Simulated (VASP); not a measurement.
Te2Au:

```
CELL_PARAMETERS angstrom
3.59735 -2.20730 0.00000
3.59735 2.20730 0.00000
-0.00336 0.00000 5.07030
ATOMIC_POSITIONS crystal
Te 0.68935 0.68935 0.28833
Te 0.31065 0.31065 0.71167
Au 0.00000 0.00000 0.00000
```

| Item | Value |
| --- | --- |
| Program | VASP 6.6.1 |
| Task | relaxation of cell and atoms |
| Functional | r2SCAN |
| Potentials or basis | VASP PAW PBE potentials, release 64 (Te, Au) |
| Cutoff | 600 eV |
| k mesh | 6 × 6 × 5 |
| Occupations | gaussian, width 0.02 eV |
| Spin | no spin polarisation |

At the start: pressure 0.0 GPa; volume 26.84 Å³/atom.

Q: Where does the relaxation end?

A: Over 44 steps the energy falls by 21.3 meV/atom and the volume is 26.16 Å³/atom (-2.5 %); space group P-3m1 (No. 164, to 0.05 Å).

The path:
| step | energy change (eV) | largest force (eV/Å) | pressure (GPa) | volume (Å³) |
| --- | --- | --- | --- | --- |
| 1 | 0.0000 | 0.1808 | 0.03 | 80.52 |
| 3 | -0.0158 | 0.0713 | -0.79 | 80.56 |
| 5 | -0.0214 | 0.1882 | 0.40 | 79.08 |
| 7 | -0.0371 | 0.1914 | 0.60 | 78.50 |
| 9 | -0.0391 | 0.1482 | 0.80 | 78.20 |
| 11 | -0.0441 | 0.1031 | -0.29 | 79.21 |
| 13 | -0.0496 | 0.1076 | 0.12 | 78.72 |
| 15 | -0.0583 | 0.0951 | 0.01 | 78.60 |
| 17 | -0.0596 | 0.0359 | -0.03 | 78.51 |
| 19 | -0.0604 | 0.0392 | 0.00 | 78.49 |
| 21 | -0.0608 | 0.0341 | 0.29 | 78.24 |
| 23 | -0.0626 | 0.0405 | -0.03 | 78.53 |
| 25 | -0.0627 | 0.0348 | -0.19 | 78.68 |
| 27 | -0.0632 | 0.0306 | 0.01 | 78.48 |
| 29 | -0.0636 | 0.0138 | 0.12 | 78.34 |
| 31 | -0.0638 | 0.0089 | -0.03 | 78.47 |
| 33 | -0.0638 | 0.0073 | -0.02 | 78.46 |
| 35 | -0.0638 | 0.0058 | 0.01 | 78.44 |
| 37 | -0.0638 | 0.0064 | 0.03 | 78.43 |
| 39 | -0.0638 | 0.0044 | 0.00 | 78.46 |
| 41 | -0.0638 | 0.0037 | -0.02 | 78.48 |
| 43 | -0.0638 | 0.0041 | -0.01 | 78.47 |
| 44 | -0.0639 | 0.0030 | -0.01 | 78.47 |

Final structure:
```xyz
3
Lattice="3.6445 -2.1044 0.0001 3.6445 2.1044 0.0001 -0.0024 0.0000 5.1157" Properties=species:S:1:pos:R:3 pbc="T T T"
Te    4.8617    0.0000    1.4753
Te    2.4248    0.0000    3.6406
Au    7.2889    0.0000    0.0002
```

Caveat: the PAW data sets were made with another functional, which shifts forces and pressure a little.

Cost: the r2SCAN cell relaxation behind this (3 atoms in its input) needed 64 min on one MPI rank of Intel Xeon 6975P-C (Granite Rapids). Command: `mpirun -np 1 vasp_std > vasp.out`. The host was shared with other jobs.
